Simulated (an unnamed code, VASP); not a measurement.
# NiH in two plane-wave programs

Wanted: the spread between two codes on one cell, functional and k mesh. The cell is taken from a series of runs on this material, whose earlier steps may have relaxed, scaled, displaced or heated it; both programs get it as it stands.

Program: the unnamed code. Level of theory: plane waves, with VASP 6.6.1 beside it; PBEsol. Results are calculated unless marked as measured.

## 1. The starting structure

Symmetry: Fm-3m, No. 225, cubic system. The conventional cell has a = 3.670 Å, b = 3.670 Å, c = 3.670 Å, α = 90.00°, β = 90.00°, γ = 90.00°. Nearest to Ni lie 6 H at 1.83 Å. Nearest to H lie 6 Ni at 1.83 Å. Farther neighbours are not listed.

As a file:

```cif
data_structure
_symmetry_space_group_name_H-M 'P 1'
_symmetry_Int_Tables_number 1
_cell_length_a 2.5949
_cell_length_b 2.5949
_cell_length_c 2.5949
_cell_angle_alpha 60.000
_cell_angle_beta 60.000
_cell_angle_gamma 60.000
_cell_volume 12.35
loop_
_atom_site_label
_atom_site_type_symbol
_atom_site_fract_x
_atom_site_fract_y
_atom_site_fract_z
_atom_site_occupancy
Ni1 Ni 0.00000 0.00000 0.00000 1
H2 H 0.50000 0.50000 0.50000 1
```

## 2. VASP: zone-centre phonons, PBEsol

Second derivatives magnify differences that forces hide, and they need a tight electronic threshold.

Lines of VASP's logs that name or quote its potential files are left out.

INCAR

```
SYSTEM = NiH
PREC = Accurate
ENCUT = 600
EDIFF = 1E-08
NELM = 120
ISMEAR = 1
SIGMA = 0.15
LREAL = .FALSE.
ALGO = Normal
GGA = PS
NBANDS = 11
LASPH = .TRUE.
LORBIT = 11
LWAVE = .FALSE.
LCHARG = .FALSE.
ISIF = 2
IBRION = 8
GGA_COMPAT = .FALSE.
KPAR = 2
```

POSCAR

```
NiH
1.0
   -1.8348434084      0.0000000000      1.8348434084
    0.0000000000      1.8348434084      1.8348434084
   -1.8348434084      1.8348434084      0.0000000000
Ni H
1 1
Direct
    0.0000000000      0.0000000000      0.0000000000
    0.5000000000      0.5000000000      0.5000000000
```

KPOINTS

```
Automatic mesh
0
Gamma
21 21 21
0 0 0
```

PAW data sets: Ni and H (PBE family, release 64).

Command:

```console
mpirun -np 2 vasp_std
```

Numbers of over 12 decimals in the logs are rounded to 6 here.

Log:

```text
[banner, memory and clock lines left out]
running    2 mpi-ranks, on    1 nodes
 distrk:  each k-point on    1 cores,    2 groups
 distr:  one band on    1 cores,    1 groups

 POSCAR found type information on POSCAR NiH
 POSCAR found :  2 types and       2 ions
|                                                                             |
|               ----> ADVICE to this user running VASP <----                  |
|                                                                             |
|     You enforced a specific xc type in the INCAR file but a different       |
|     [... a line on the potential file left out ...]
|     I HOPE YOU KNOW WHAT YOU ARE DOING!                                     |
|                                                                             |

 LDA part: xc-table for (Slater+PW92), standard interpolation
 POSCAR, INCAR and KPOINTS ok, starting setup
 FFT: planning ... GRIDC
 FFT: planning ... GRID_SOFT
 FFT: planning ... GRID
 WAVECAR not read
 entering main loop
       N       E                     dE             d eps       ncg     rms          rms(c)
DAV:   1     0.346252342141E+02    0.34625E+02   -0.56388E+03  6439   0.139E+03
DAV:   2    -0.963182012586E+01   -0.44257E+02   -0.41467E+02  6454   0.202E+02
DAV:   3    -0.108242492299E+02   -0.11924E+01   -0.11821E+01  7009   0.393E+01
DAV:   4    -0.108343304010E+02   -0.10081E-01   -0.10079E-01  6973   0.327E+00
DAV:   5    -0.108345538426E+02   -0.22344E-03   -0.22344E-03  7104   0.471E-01    0.115E+01
DAV:   6    -0.101379786180E+02    0.69658E+00   -0.17600E+01  7237   0.614E+01    0.639E+00
DAV:   7    -0.970731020275E+01    0.43067E+00   -0.32507E+00  7245   0.262E+01    0.245E+00
DAV:   8    -0.968803250848E+01    0.19278E-01   -0.30025E-02  8751   0.142E+00    0.601E-01
DAV:   9    -0.968680517029E+01    0.12273E-02   -0.23179E-03  8185   0.378E-01    0.148E-01
DAV:  10    -0.968673874781E+01    0.66422E-04   -0.21848E-04  8930   0.108E-01    0.125E-02
DAV:  11    -0.968673661491E+01    0.21329E-05   -0.59517E-06  7220   0.194E-02    0.139E-02
DAV:  12    -0.968673545126E+01    0.11637E-05   -0.88556E-07  7484   0.113E-02    0.398E-04
DAV:  13    -0.968673539943E+01    0.51834E-07   -0.69508E-09  4204   0.100E-03    0.467E-04
DAV:  14    -0.968673541275E+01   -0.13324E-07   -0.12146E-09  3356   0.533E-04    0.583E-05
DAV:  15    -0.968673541522E+01   -0.24681E-08   -0.16999E-10  3305   0.165E-04
   1 F= -.96867354E+01 E0= -.96867133E+01  d E =-.663300E-04
 Linear response reoptimize wavefunctions to high precision
DAV:   1    -0.968673541497E+01    0.25398E-09   -0.42500E-11  3428   0.102E-04
DAV:   2    -0.968673541496E+01    0.50022E-11   -0.78425E-12  3257   0.311E-05
 Linear response DOF=           2
 Linear response progress:
  Degree of freedom:   1/  2
       N       E                     dE             d eps       ncg     rms          rms(c)
RMM:   1    -0.180206579793E+00   -0.18021E+00   -0.97221E-02 21686   0.302E+00
RMM:   2    -0.179173648310E+00    0.10329E-02   -0.24542E-03 25511   0.579E-01    0.101E-01
RMM:   3    -0.178935236105E+00    0.23841E-03   -0.10315E-04 27271   0.104E-01    0.606E-02
RMM:   4    -0.178899330331E+00    0.35906E-04   -0.17570E-04 27593   0.117E-01    0.715E-03
RMM:   5    -0.178906096272E+00   -0.67659E-05   -0.69377E-06 29582   0.258E-02    0.309E-03
RMM:   6    -0.178908876740E+00   -0.27805E-05   -0.67009E-07 29990   0.650E-03    0.736E-04
RMM:   7    -0.178906657052E+00    0.22197E-05   -0.23024E-08 30295   0.152E-03    0.447E-04
RMM:   8    -0.178902668629E+00    0.39884E-05   -0.25043E-09 30004   0.457E-04    0.662E-05
RMM:   9    -0.178901793670E+00    0.87496E-06   -0.15647E-10 31725   0.122E-04    0.146E-05
RMM:  10    -0.178901770207E+00    0.23463E-07   -0.87282E-11 31538   0.377E-05    0.453E-06
RMM:  11    -0.178901777785E+00   -0.75781E-08   -0.12419E-11 31252   0.142E-05    0.643E-07
 first order change of Fermi-energy  -0.86400E-03
 force on displaced ion       1 direction 1 :  -1.399   0.000   0.000
 Linear response progress:
  Degree of freedom:   2/  2
       N       E                     dE             d eps       ncg     rms          rms(c)
RMM:   1    -0.132697079976E-01   -0.13270E-01    0.30732E-02 32600   0.941E-01
RMM:   2    -0.137791021258E-01   -0.50939E-03   -0.80089E-04 23204   0.365E-01    0.643E-02
RMM:   3    -0.140353366470E-01   -0.25623E-03   -0.22670E-04 26954   0.109E-01    0.340E-02
RMM:   4    -0.143758742992E-01   -0.34054E-03   -0.22978E-05 26826   0.384E-02    0.403E-03
RMM:   5    -0.144150797727E-01   -0.39205E-04   -0.17750E-06 28166   0.963E-03    0.143E-03
RMM:   6    -0.144271576199E-01   -0.12078E-04   -0.12963E-07 28368   0.275E-03    0.255E-04
RMM:   7    -0.144277104425E-01   -0.55282E-06   -0.12505E-08 28585   0.754E-04    0.662E-05
RMM:   8    -0.144275501742E-01    0.16027E-06   -0.13038E-09 29408   0.200E-04    0.366E-05
RMM:   9    -0.144275648981E-01   -0.14724E-07   -0.11555E-10 28817   0.688E-05    0.542E-06
RMM:  10    -0.144276040449E-01   -0.39147E-07   -0.20434E-11 30511   0.220E-05    0.234E-06
RMM:  11    -0.144275980270E-01    0.60180E-08   -0.33193E-13 27644   0.613E-06    0.481E-07
 first order change of Fermi-energy   0.10828E-03
 force on displaced ion       2 direction 1 :  -1.387   0.000   0.000
 Linear response finished
```

OUTCAR, selected parts (step 2):

```text
ion  position               nearest neighbor table
   1  0.000  0.000  0.000-   2 1.83   2 1.83   2 1.83   2 1.83   2 1.83   2 1.83
   2  0.500  0.500  0.500-   1 1.83   1 1.83   1 1.83   1 1.83   1 1.83   1 1.83

  LATTYP: Found a face centered cubic cell.
 ALAT       =     3.6696868168

 Subroutine GETGRP returns: Found 48 space group operations
 (whereof 48 operations were pure point group operations)

The static configuration has the point symmetry O_h .

 Found    286 irreducible k-points:

   k-points           NKPTS =    286   k-points in BZ     NKDIM =    286   number of bands    NBANDS=     11

   dimension x,y,z NGX =    24 NGY =   24 NGZ =   24
   dimension x,y,z NGXF=    48 NGYF=   48 NGZF=   48

   ENCUT  =  600.0 eV  44.10 Ry    6.64 a.u.   5.18  5.18  5.18*2*pi/ulx,y,z

   NELECT =      11.0000    total number of electrons

 k-points in reciprocal lattice and weights: Automatic mesh
   0.00000000  0.00000000  0.00000000       0.000
   0.04761905  0.00000000  0.00000000       0.001
   0.09523810  0.00000000  0.00000000       0.001
   0.14285714  0.00000000  0.00000000       0.001
   0.19047619  0.00000000  0.00000000       0.001
   0.23809524  0.00000000  0.00000000       0.001
   0.28571429  0.00000000  0.00000000       0.001
   0.33333333  0.00000000  0.00000000       0.001
   0.38095238  0.00000000  0.00000000       0.001
[...]
-0.28571429  0.47619048  0.19047619       0.003
  -0.28571429  0.47619048  0.23809524       0.003

 average (electrostatic) potential at core
       1 -81.5447       2 -27.9196

  Total        0.0118515      0.0118515      0.0118515     -0.0000000     -0.0000000      0.0000000
  in kB        1.5369345      1.5369345      1.5369345     -0.0000000     -0.0000000      0.0000000
  external PRESSURE =       1.5369345 kB  Pullay stress =       0.0000000 kB

  energy-cutoff  :      600.00
  volume of cell :       12.35
      direct lattice vectors                 reciprocal lattice vectors
    -1.834843408  0.000000000  1.834843408    -0.272502818 -0.272502818  0.272502818
     0.000000000  1.834843408  1.834843408     0.272502818  0.272502818  0.272502818
    -1.834843408  1.834843408  0.000000000    -0.272502818  0.272502818 -0.272502818

 POSITION                                       TOTAL-FORCE (eV/Angst)
 -----------------------------------------------------------------------------------
      0.00000      0.00000      0.00000        -0.000000      0.000000      0.000000
     -1.83484      1.83484      1.83484         0.000000     -0.000000     -0.000000
 -----------------------------------------------------------------------------------
    total drift:                                0.000000      0.000000     -0.000000

 Eigenvectors and eigenvalues of the dynamical matrix
 ----------------------------------------------------

   1 f  =   18.566285 THz   116.655407 2PiTHz  619.304594 cm-1    76.783949 meV
             X         Y         Z           dx          dy          dz
      0.000000  0.000000  0.000000     0.000000    0.130021    0.000000
     -1.834843  1.834843  1.834843     0.000000   -0.991511    0.000000

   2 f  =   18.566285 THz   116.655407 2PiTHz  619.304594 cm-1    76.783949 meV
             X         Y         Z           dx          dy          dz
      0.000000  0.000000  0.000000    -0.130021    0.000000    0.000000
     -1.834843  1.834843  1.834843     0.991511    0.000000    0.000000

   3 f  =   18.566285 THz   116.655407 2PiTHz  619.304594 cm-1    76.783949 meV
             X         Y         Z           dx          dy          dz
      0.000000  0.000000  0.000000     0.000000    0.000000   -0.130021
     -1.834843  1.834843  1.834843     0.000000    0.000000    0.991511

   4 f/i=    0.010984 THz     0.069016 2PiTHz    0.366393 cm-1     0.045427 meV
             X         Y         Z           dx          dy          dz
      0.000000  0.000000  0.000000     0.991511    0.000000    0.000000
     -1.834843  1.834843  1.834843     0.130021    0.000000    0.000000

   5 f/i=    0.010984 THz     0.069016 2PiTHz    0.366393 cm-1     0.045427 meV
             X         Y         Z           dx          dy          dz
      0.000000  0.000000  0.000000     0.000000   -0.991511    0.000000
     -1.834843  1.834843  1.834843     0.000000   -0.130021    0.000000

   6 f/i=    0.010984 THz     0.069016 2PiTHz    0.366393 cm-1     0.045427 meV
             X         Y         Z           dx          dy          dz
      0.000000  0.000000  0.000000     0.000000    0.000000    0.991511
     -1.834843  1.834843  1.834843     0.000000    0.000000    0.130021

 ELASTIC MODULI CONTR FROM IONIC RELAXATION (kBar)
 Direction    XX          YY          ZZ          XY          YZ          ZX
 --------------------------------------------------------------------------------
 XX           0.0000      0.0000      0.0000      0.0000      0.0000      0.0000
 YY           0.0000      0.0000      0.0000      0.0000      0.0000      0.0000
 ZZ           0.0000      0.0000      0.0000      0.0000      0.0000      0.0000
 XY           0.0000      0.0000      0.0000      0.0000      0.0000      0.0000
 YZ           0.0000      0.0000      0.0000      0.0000      0.0000      0.0000
 ZX           0.0000      0.0000      0.0000      0.0000      0.0000      0.0000
 --------------------------------------------------------------------------------
```

This run has no spin polarisation, so a moment on Ni, if there is one, isn't seen. Its electron count is odd, so without a moment it is a metal by construction.

(Continued in part 2 of 2.)

[Lines on the potential files, build, host, timing and source positions are cut from VASP's logs without a mark.]

[Logs are printed without paths, hosts, clocks, repeated set-up lines and the standing remarks that a program may print on its own settings, such as how far it seeks lower states.]

[Hosts, paths, dates, database ids (printed as entryN), source tags and the programs' standing remarks are cut or masked in the printed files.]

[VASP runs that did not converge can be left out without a line of their own.]
